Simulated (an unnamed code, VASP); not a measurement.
# AlN: VASP beside the unnamed code

One calculation is typed for both programs; each brings its own data sets. How far apart do they land? The structure shown is the start of the unnamed-code relaxation below; VASP solves that cell, so the two are compared at the walk's first step.

Calculated with the unnamed code; plane waves, with VASP 6.6.1 beside it; LDA.

### 1. Set-up

It takes space group Imm2 (No. 44, orthorhombic). The conventional cell has a = 2.948 Å, b = 3.058 Å, c = 4.419 Å, α = 90.00°, β = 90.00°, γ = 90.00°. N has 4 Al at 1.85 to 1.88 Å nearest. Al has 4 N at 1.85 to 1.88 Å nearest. Farther neighbours and most contacts between anions are not listed.

Coordinates:

```cif
data_structure
_symmetry_space_group_name_H-M 'Imm2'
_symmetry_Int_Tables_number 44
_cell_length_a 2.9475
_cell_length_b 3.0584
_cell_length_c 4.4193
_cell_angle_alpha 90.000
_cell_angle_beta 90.000
_cell_angle_gamma 90.000
_cell_volume 39.84
loop_
_atom_site_label
_atom_site_type_symbol
_atom_site_symmetry_multiplicity
_atom_site_Wyckoff_symbol
_atom_site_fract_x
_atom_site_fract_y
_atom_site_fract_z
_atom_site_occupancy
N1 N 2 a 0.00000 0.00000 0.24812 1
Al1 Al 2 b 0.00000 0.50000 0.00188 1
```

### 2. The unnamed code: relaxation, LDA

The unnamed code runs on its PAW soft_1 files.

The two programs are compared at the cell with which this relaxation starts, whose forces are those of its first step.

Contents of input.yaml:

```yaml
crystal:
  lattice:
    - [-0.0392096401, 2.123412422, 2.2096380963]
    - [2.123412422, -0.0392096401, 2.2096380963]
    - [2.0842027819, 2.0842027819, 0.0]
  atoms:
    - { symbol: "N", position: [0.2518774005, 0.2518774005, 0.2481225995] }
    - { symbol: Al, position: [-0.0018774005, -0.0018774005, 0.0018774005] }
  conventional_axes: [[0, 0, 1], [1, -1, 0], [1, 1, -1]]
kpoints:
  mp_grid: { grid: [12, 12, 12] }
hamiltonian:
  xc: lda
  pseudopotentials: { kind: paw, paw: { folder: soft_1 }, xc_functional: pbe }
scf:
  occupations: { method: fixed }
output:
  forces: true
  stress: true
  eigenvalues: true
relax:
  adjacent_minimum: "off"
  f_tol: 0.001
  max_steps: 60
  cell: { stress_tol: 0.01, fix: [a, angles] }
```

Command:

```sh
$ dft run input.yaml --threads 4 --pin off --max-ram 10240MiB --backend cpu --events-out ev --progress --plain --runs-dir out
```

Numbers of over 12 decimals in the logs are rounded to 6 here.

The log of the run:

```text
Engine: dft, aarch64-unknown-linux-gnu
Pseudopotentials: kind: paw
Pseudopotential: N, paw, valence charge 5, recommended cutoff 420 eV (normal), soft_1/N.paw
Pseudopotential: Al, paw, valence charge 3, recommended cutoff 420 eV (normal), soft_1/Al.paw
Functional definition: SPW92
  exchange = slater_x
  correlation = pw_c
Crystal: 2 atoms, lattice volume = 19.919 Å³
Basis set: ecut = 420 eV, 379 PW (Γ)
Bands: 8, of which v1, the nominal top of the filled ones, is band 4 counted from 1 (3 counted from 0)
Symmetry: 4 space group operations
Space group: Imm2 (ITA 44), of the structure as read, at distance tolerance 2.7e-5 Å
k-points: 280 of 1728 (time reversal used)
Non-local potential: N, projectors of the file, l = 0: 2, l = 1: 2, l = 2: 1
Non-local potential: Al, projectors of the file, l = 0: 2, l = 1: 2, l = 2: 1
PAW form: soft (Blöchl's): semilocal exchange-correlation on the pseudo side does not see the compensation charge
PAW frozen core: N, regenerated for the run's functional, and the local potential with it (the file was generated under x = pbe(κ = 0.804, μ = 0.219515), c = pbe(β = 0.066725))
PAW frozen core: Al, regenerated for the run's functional, and the local potential with it (the file was generated under x = pbe(κ = 0.804, μ = 0.219515), c = pbe(β = 0.066725))
PAW one-centre angular grid: N, 110 points (default); XC on 64 Gauss nodes
PAW one-centre angular grid: Al, 110 points (default); XC on 64 Gauss nodes
Initial density: superposition of atomic densities (chi_scale 0.1, normalization cell, long waves kept (reshape's long-wave potential 0.00 eV rms))
Initial wavefunctions: pseudopotential atomic-orbital guess
Functional: x = slater, c = lda
SCF iter   1: F=—  HF=-891.362126 eV  |F-HF|=—  |Δ(HF+E_count)|=         —  Δρ=1.42e-1  dr2=4.78e0  ethr=3.10e-3  ⟨swp⟩=4.1  Hψ=14598  notcnv=0  defer=17
preconditioner: auto → none  [insulator: Δε(μ)=5.462 eV  Ē_g=16.890 eV  n_scr=0 (ndim 8)  ℏωp=23.5 eV  f_vac=0.000  ε∞_Penn≈2.9]
SCF iter   2: F=—  HF=-890.014218 eV  |F-HF|=—  |Δ(HF+E_count)|=    1.35e0  Δρ=7.75e-2  dr2=7.13e-1  ethr=3.10e-3  ⟨swp⟩=2.7  Hψ=6975  notcnv=0  defer=422
SCF iter   3: F=—  HF=-889.794920 eV  |F-HF|=—  |Δ(HF+E_count)|=   2.19e-1  Δρ=2.23e-2  dr2=5.06e-2  ethr=3.10e-3  ⟨swp⟩=2.4  Hψ=4953  notcnv=0  defer=499
SCF iter   4: F=—  HF=-889.774075 eV  |F-HF|=—  |Δ(HF+E_count)|=   2.08e-2  Δρ=8.11e-4  dr2=4.40e-5  ethr=6.32e-4  ⟨swp⟩=2.0  Hψ=3039  notcnv=0  defer=560
SCF iter   5: F=—  HF=-889.774048 eV  |F-HF|=—  |Δ(HF+E_count)|=   2.70e-5  Δρ=2.77e-4  dr2=5.91e-6  ethr=5.50e-7  ⟨swp⟩=2.0  Hψ=3349  notcnv=0  defer=548
SCF iter   6: F=—  HF=-889.774044 eV  |F-HF|=—  |Δ(HF+E_count)|=   3.44e-6  Δρ=4.22e-5  dr2=1.74e-7  ethr=7.39e-8  ⟨swp⟩=2.0  Hψ=3360  notcnv=0  defer=556
SCF iter   7: F=-889.774044 eV  HF=-889.774044 eV  |F-HF|=1.51e-9  |Δ(HF+E_count)|=   5.72e-8  Δρ=6.08e-6  dr2=3.60e-9  ethr=1.25e-9  ⟨swp⟩=6.3  Hψ=10963  notcnv=0
SCF 1 converged in 7 iterations: F = -889.774044 eV  dr2 = 3.60e-9
  greatest PAW one-centre occupation: 0.785 electrons in one spin orbital (limit 2), on the N atom at site 0 (counted from 0), in its partial waves of l = 0
relax step   1: F+E_penalty+E_count = -889.77404432 eV  Δ(F+E_penalty+E_count) = +0.000e0 eV  max|allowed force component| = 1.162e-1 eV/Å  Δτ_max = 0.0000 Å  P = +5.945 GPa  Ω = 19.919 Å³  fix = [a, alpha, beta, gamma]  reactions: a +16.134 GPa  (7 SCF iters, dr2 threshold 1.00e-7 eV, accepted)
[...]
relax step   4: F+E_penalty+E_count = -889.77476836 eV  Δ(F+E_penalty+E_count) = +1.454e-6 eV  max|allowed force component| = 1.197e-4 eV/Å  Δτ_max = 0.0005 Å  P = +4.849 GPa  Ω = 20.003 Å³  energy of the carried Pulay correction = -1.978e-4 eV  fix = [a, alpha, beta, gamma]  reactions: a +14.613 GPa  (4 SCF iters, dr2 threshold 1.02e-8 eV, accepted)
[...]
relax step   5: F+E_penalty+E_count = -889.77477403 eV  Δ(F+E_penalty+E_count) = -5.667e-6 eV  max|allowed force component| = 1.021e-6 eV/Å  Δτ_max = 0.0000 Å  P = +4.874 GPa  Ω = 20.001 Å³  energy of the carried Pulay correction = -1.925e-4 eV  fix = [a, alpha, beta, gamma]  reactions: a +14.619 GPa  (3 SCF iters, dr2 threshold 6.40e-9 eV, accepted)
[...]
relax step   6: F+E_penalty+E_count = -889.77497615 eV  Δ(F+E_penalty+E_count) = -2.021e-4 eV  max|allowed force component| = 2.724e-5 eV/Å  Δτ_max = 0.0000 Å  P = +4.894 GPa  Ω = 20.001 Å³  fix = [a, alpha, beta, gamma]  reactions: a +14.630 GPa  stress off target by 4.12e-2 GPa on what of the cell is left free  SCF on the basis re-selected at this cell (its energy is not comparable with the rows above)  (5 SCF iters)
[...]
relax step   7: F+E_penalty+E_count = -889.77497173 eV  Δ(F+E_penalty+E_count) = +4.417e-6 eV  max|allowed force component| = 1.876e-5 eV/Å  Δτ_max = 0.0000 Å  P = +4.870 GPa  Ω = 20.003 Å³  energy of the carried Pulay correction = -4.723e-6 eV  fix = [a, alpha, beta, gamma]  reactions: a +14.610 GPa  (3 SCF iters, dr2 threshold 4.25e-9 eV, accepted)
[...]
relax step   8: F+E_penalty+E_count = -889.77497544 eV  Δ(F+E_penalty+E_count) = -3.712e-6 eV  max|allowed force component| = 1.757e-5 eV/Å  Δτ_max = 0.0000 Å  P = +4.870 GPa  Ω = 20.003 Å³  fix = [a, alpha, beta, gamma]  reactions: a +14.610 GPa  stress off target by 1.48e-3 GPa on what of the cell is left free  SCF on the basis re-selected at this cell (its energy is not comparable with the rows above)  (5 SCF iters)
basis re-selected at this cell: Δ(F+E_penalty+E_count) = -3.712e-6 eV, ΔP = -0.000 GPa vs the last step (what re-selecting the basis moved, of the pressure what is left beyond the Pulay correction that the steps carried, after the strain that the cell walked since its last selection, with what the two solves' SCF thresholds leave and, on support functions, any second-order correction that the steps lacked; it is no m [...]
SCF converged after 5 iterations
Free energy (F): -889.774975 eV
Harris-Foulkes:  -889.774975 eV  (|F-HF|=0.00e0)
Internal energy: -889.774975 eV  (E = F + TS)
E sigma→0 (E₀):  -889.774975 eV
Fermi energy:    7.378038 eV
--- Per-component energies (eV) ---
  E_band       = 16.238260
  E_kinetic    = 157.748681
  E_local      = -205.713397  (includes V_loc(G=0)·N_el)
  E_nonlocal   = 46.969171
  E_hartree    = 75.087102
  E_xc         = -98.420840
  E_vxc        = -107.194483  (∫ρ·V_xc dr)
  E_paw        = -564.827540  (= ΣΔE_a)
  E_vpaw       = -25.746754  (= ΣTr[D̂ρ^β])
  E_aug_tail   = 0.000838  (compensation charges beyond the density's cutoff)
  E_ewald      = -300.754752
  E_core_change = 0.135761  (= ΣΔE_core)
  E_smearing   = -0.000000  (= −TS)
  E_closure    = -0.000000  (closes the sum)
  Σ components = -889.774975   (vs F -889.774975, Δ=0.00e0)
--- Forces (eV/Å), atoms counted from 1 ---
  atom   1  N      0.00000000     0.00000000     0.00001719
  atom   2  Al    -0.00000000    -0.00000000    -0.00001796
  max |Σ_I F_I| component: 7.72e-7 eV/Å
--- Stress (GPa, compression-positive) ---
        7.304933       7.305151      -0.000000
        7.305151       7.304933      -0.000000
       -0.000000      -0.000000       0.001484
  P = ⅓ Tr σ = 4.8705 GPa (48.705 kbar)
--- Band table (eV; the first three rows and the last of 280) ---
  k-point 0: bands = ["-7.9437", "6.9673", "7.0091", "7.3729", "11.6612", "19.3576", "19.9300", "20.3771"]
  k-point 1: bands = ["-7.8313", "6.5940", "6.9822", "7.1070", "12.1163", "19.4975", "19.8301", "20.1945"]
  k-point 2: bands = ["-7.5043", "5.3632", "6.9132", "6.9136", "12.9945", "19.1271", "19.7374", "19.9461"]
  k-point 279: bands = ["-5.1566", "1.7383", "5.2724", "5.8331", "10.5036", "16.2811", "20.8477", "23.1698"]
--- Relaxed structure (6 steps of the walk, 6 accepted, 2 SCFs on fresh bases) ---
  F+E_penalty+E_count = -889.77497544 eV   max|allowed force component| = 1.757e-5 eV/Å   (the final SCF, on the basis selected at the relaxed cell)
  cell:  # Å, volume = 20.0028 Å³
    - [-0.037960, 2.122163, 2.221485]
    - [2.122163, -0.037960, 2.221485]
    - [2.084203, 2.084203, -1.1228669091399184e-18]
  atoms:
    - { symbol: N, position: [0.252518, 0.252518, 0.247482] }
    - { symbol: Al, position: [-0.00251807, -0.00251807, 0.00251807] }
```

The job ended after 8.7 s (4 threads of Arm Neoverse V2, shared host; peak memory 0.36 GiB).

### 3. VASP: single point, LDA, start cell, pair 1

The same cell, functional (in two slightly different forms) and mesh now go to VASP, with its own data sets.

Lines of VASP's logs that name or quote its potential files are left out.

Contents of INCAR:

```
SYSTEM = AlN
PREC = Accurate
ENCUT = 520
EDIFF = 1E-06
NELM = 120
ISMEAR = 0
SIGMA = 0.01
LREAL = .FALSE.
ALGO = Normal
GGA = CA
NBANDS = 10
LORBIT = 11
LWAVE = .FALSE.
LCHARG = .FALSE.
ISIF = 2
LASPH = .TRUE.
GGA_COMPAT = .FALSE.
EFERMI = MIDGAP
KPAR = 2
```

Contents of POSCAR:

```
AlN
1.0
   -0.0392100000      2.1234120000      2.2096380000
    2.1234120000     -0.0392100000      2.2096380000
    2.0842030000      2.0842030000      0.0000000000
N Al
1 1
Direct
    0.2518774569      0.2518774569      0.2481224241
    0.9981225431      0.9981225431      0.0018774559
```

Contents of KPOINTS:

```
Automatic mesh
0
Gamma
12 12 12
0 0 0
```

The projector-augmented-wave data sets are N and Al (LDA family, release 64).

Command:

```sh
$ mpirun -np 2 vasp_std
```

The log of the run:

```text
[banner, memory and clock lines left out]
running    2 mpi-ranks, on    1 nodes
 distrk:  each k-point on    1 cores,    2 groups
 distr:  one band on    1 cores,    1 groups

 POSCAR found type information on POSCAR N Al
 POSCAR found :  2 types and       2 ions
 LDA part: xc-table for (Slater(with rela. corr.)+CA(PZ))
 , standard interpolation
 POSCAR, INCAR and KPOINTS ok, starting setup
 FFT: planning ... GRIDC
 FFT: planning ... GRID_SOFT
 FFT: planning ... GRID
 WAVECAR not read
 entering main loop
       N       E                     dE             d eps       ncg     rms          rms(c)
DAV:   1     0.810211036567E+01    0.81021E+01   -0.40371E+03  5872   0.671E+02
DAV:   2    -0.182363659110E+02   -0.26338E+02   -0.25153E+02  6692   0.131E+02
DAV:   3    -0.189628210641E+02   -0.72646E+00   -0.72550E+00  6568   0.207E+01
DAV:   4    -0.189657332264E+02   -0.29122E-02   -0.29120E-02  6310   0.157E+00
DAV:   5    -0.189657574813E+02   -0.24255E-04   -0.24255E-04  6408   0.138E-01    0.889E+00
DAV:   6    -0.164135551904E+02    0.25522E+01   -0.13161E+01  5900   0.194E+01    0.306E+00
DAV:   7    -0.163645822793E+02    0.48973E-01   -0.10016E-01  6354   0.256E+00    0.198E+00
DAV:   8    -0.163356479272E+02    0.28934E-01   -0.27720E-02  6008   0.161E+00    0.348E-01
DAV:   9    -0.163353909502E+02    0.25698E-03   -0.10733E-03  6372   0.226E-01    0.180E-01
DAV:  10    -0.163354116391E+02   -0.20689E-04   -0.64309E-05  6128   0.603E-02    0.390E-02
DAV:  11    -0.163354100008E+02    0.16383E-05   -0.34782E-06  6160   0.147E-02    0.361E-03
DAV:  12    -0.163354100165E+02   -0.15779E-07   -0.23097E-07  3062   0.398E-03
   1 F= -.16335410E+02 E0= -.16335410E+02  d E =0.000000E+00
```

Parts of OUTCAR (step 3):

```text
ion  position               nearest neighbor table
   1  0.252  0.252  0.248-   2 1.85   2 1.85   2 1.88   2 1.88
   2  0.998  0.998  0.002-   1 1.85   1 1.85   1 1.88   1 1.88

  LATTYP: Found a body centered orthorhombic cell.
 ALAT       =     2.9475081493
 B/A-ratio  =     1.0376254136
 C/A-ratio  =     1.4993261345

 Subroutine GETGRP returns: Found  4 space group operations
 (whereof  4 operations were pure point group operations)

The static configuration has the point symmetry C_2v.

 Found    280 irreducible k-points:

   k-points           NKPTS =    280   k-points in BZ     NKDIM =    280   number of bands    NBANDS=     10

   dimension x,y,z NGX =    24 NGY =   24 NGZ =   24
   dimension x,y,z NGXF=    48 NGYF=   48 NGZF=   48

   ENCUT  =  520.0 eV  38.22 Ry    6.18 a.u.   5.70  5.70  5.48*2*pi/ulx,y,z

   NELECT =       8.0000    total number of electrons

 k-points in reciprocal lattice and weights: Automatic mesh
   0.00000000  0.00000000  0.00000000       0.001
   0.08333333 -0.00000000  0.00000000       0.002
   0.16666667 -0.00000000  0.00000000       0.002
   0.25000000 -0.00000000  0.00000000       0.002
   0.33333333  0.00000000  0.00000000       0.002
   0.41666667 -0.00000000  0.00000000       0.002
   0.50000000 -0.00000000  0.00000000       0.001
   0.08333333  0.08333333  0.00000000       0.001
   0.16666667  0.08333333  0.00000000       0.002
[...]
0.25000000  0.25000000  0.50000000       0.001
  -0.25000000  0.25000000  0.50000000       0.001

 average (electrostatic) potential at core
       1 -59.3956       2 -69.3015

 E-fermi :   7.8591

 k-point     1 :       0.0000    0.0000    0.0000
  band No.  band energies     occupation
      1      -8.9446      2.00000
      2       6.0234      2.00000
      3       6.0482      2.00000
      4       6.3886      2.00000
      5      10.7481      0.00000
      6      18.4001      0.00000
      7      18.9927      0.00000
      8      19.4558      0.00000
      9      23.2363      0.00000
    ...

 k-point     2 :       0.0833   -0.0000    0.0000
  band No.  band energies     occupation
      1      -8.8382      2.00000
      2       5.4510      2.00000
      3       5.9918      2.00000
      4       6.3597      2.00000
      5      11.2255      0.00000
      6      18.2092      0.00000
      7      19.0230      0.00000
      8      19.5635      0.00000
      9      22.2773      0.00000
    ...

 k-point     3 :       0.1667   -0.0000    0.0000
  band No.  band energies     occupation
      1      -8.5292      2.00000
      2       4.1614      2.00000
      3       5.8850      2.00000
      4       6.2834      2.00000
      5      12.1653      0.00000
      6      17.6499      0.00000
      7      18.9959      0.00000
      8      19.6750      0.00000
      9      21.6764      0.00000
    ...

  Total        1.0901908      1.0901908      0.3218317      1.0204386     -0.0000001     -0.0000001
  in kB       87.6882405     87.6882405     25.8861609     82.0777980     -0.0000059     -0.0000059
  external PRESSURE =      67.0875473 kB  Pullay stress =       0.0000000 kB

  energy-cutoff  :      520.00
  volume of cell :       19.92
      direct lattice vectors                 reciprocal lattice vectors
    -0.039210000  2.123412000  2.209638000    -0.231200829  0.231200829  0.226281409
     2.123412000 -0.039210000  2.209638000     0.231200829 -0.231200829  0.226281409
     2.084203000  2.084203000  0.000000000     0.239899856  0.239899856 -0.226281300

 POSITION                                       TOTAL-FORCE (eV/Angst)
 -----------------------------------------------------------------------------------
      1.04210      1.04210      1.11312        -0.000000     -0.000000      0.126497
      2.08420      2.08420      4.41098         0.000000      0.000000     -0.126497
 -----------------------------------------------------------------------------------
    total drift:                                0.000195      0.000195      0.000368

  FREE ENERGIE OF THE ION-ELECTRON SYSTEM (eV)
  ---------------------------------------------------
  free  energy   TOTEN  =       -16.3354100165 eV

  energy  without entropy=      -16.3354100165  energy(sigma->0) =      -16.33541002

 total charge
# of ion       s       p       d       tot
------------------------------------------
    1        1.214   2.643   0.000   3.857
    2        0.384   0.481   0.000   0.865
--------------------------------------------------
tot          1.598   3.124   0.000   4.722

[... 3 further parts left out ...]
```

The run ends at a pressure of 6.71 GPa, with forces up to 0.13 eV/Å.

### 4. Differences

Known differences besides the potentials themselves: the two LDA forms differ slightly; fixed occupations in the unnamed code, narrow Gaussian smearing in VASP; the cutoff is 420 eV in the unnamed code and 520 eV in VASP; VASP's log shows a relativistic correction to its local exchange, the unnamed code's none. Total energies have different zeros and are not compared.

Forces (eV/Å; atoms numbered as in POSCAR):

```csv
atom,"unnamed code x, y, z","VASP x, y, z"
N1,"0.000, 0.000, 0.116","0.000, 0.000, 0.126"
Al2,"0.000, 0.000, -0.116","0.000, 0.000, -0.126"
```

The forces differ by 5.9 meV/Å r.m.s., which is 8.1 % of the r.m.s. force of 0.073 eV/Å (both taken over all components).

### 5. The unnamed code: relaxation, LDA

The two programs are compared at the cell with which this relaxation starts, whose forces are those of its first step. The cell compared in this pair holds 20.26 Å³, against 19.92 Å³ for the pair before.

The structure compared here is the start of the unnamed-code relaxation; VASP solves that cell, so the two are compared at the walk's first step.

input.yaml, the sections that differ from step 2:

```yaml
crystal:
  lattice:
    - [-0.0108552228, 2.1601893415, 2.1710445643]
    - [2.1601893415, -0.0108552228, 2.1710445643]
    - [2.1493341187, 2.1493341187, 0.0]
  atoms:
    - { symbol: "N", position: [0.25, 0.25, 0.25] }
    - { symbol: Al, position: [0.0, 0.0, 0.0] }
  conventional_axes: [[0, 0, 1], [1, -1, 0], [1, 1, -1]]
# kpoints, hamiltonian, scf, output, relax: as in step 2
```

Command:

```sh
$ dft run input.yaml --threads 4 --pin off --max-ram 10240MiB --backend cpu --events-out ev --progress --plain --runs-dir out
```

The log of the run:

```text
[...]
Crystal: 2 atoms, lattice volume = 20.261 Å³
Basis set: ecut = 420 eV, 407 PW (Γ)
Bands: 8, of which v1, the nominal top of the filled ones, is band 4 counted from 1 (3 counted from 0)
Symmetry: 4 space group operations
[...]
k-points: 280 of 1728 (time reversal used)
[...]
--- Band table (eV; the first three rows and the last of 280) ---
[...]
--- Relaxed structure (6 steps of the walk, 6 accepted, 2 SCFs on fresh bases) ---
[...]
cell:  # Å, volume = 20.3586 Å³
    - [-0.0093754, 2.158710, 2.184432]
    - [2.158710, -0.0093754, 2.184432]
    - [2.1493341187, 2.1493341187, 0.0]
  atoms:
    - { symbol: N, position: [0.250619, 0.250619, 0.249381] }
    - { symbol: Al, position: [-0.000619232, -0.000619232, 0.000619232] }
[key lines of the parts left out:]
SCF converged after 5 iterations
Free energy (F): -889.809136 eV
Fermi energy:    6.969615 eV
P = ⅓ Tr σ = 1.1099 GPa (11.099 kbar)
```

Wall time 9.2 s (4 threads of Arm Neoverse V2, shared host); peak memory 0.36 GiB.

[end of part 1 of 2]

[Lines on the potential files, build, host, timing and source positions are cut from VASP's logs without a mark.]

[Logs are printed without paths, hosts, clocks, repeated set-up lines and the standing remarks that a program may print on its own settings, such as how far it seeks lower states.]

[Hosts, paths, dates, database ids (printed as entryN), source tags and the programs' standing remarks are cut or masked in the printed files.]

[VASP runs that did not converge can be left out without a line of their own.]
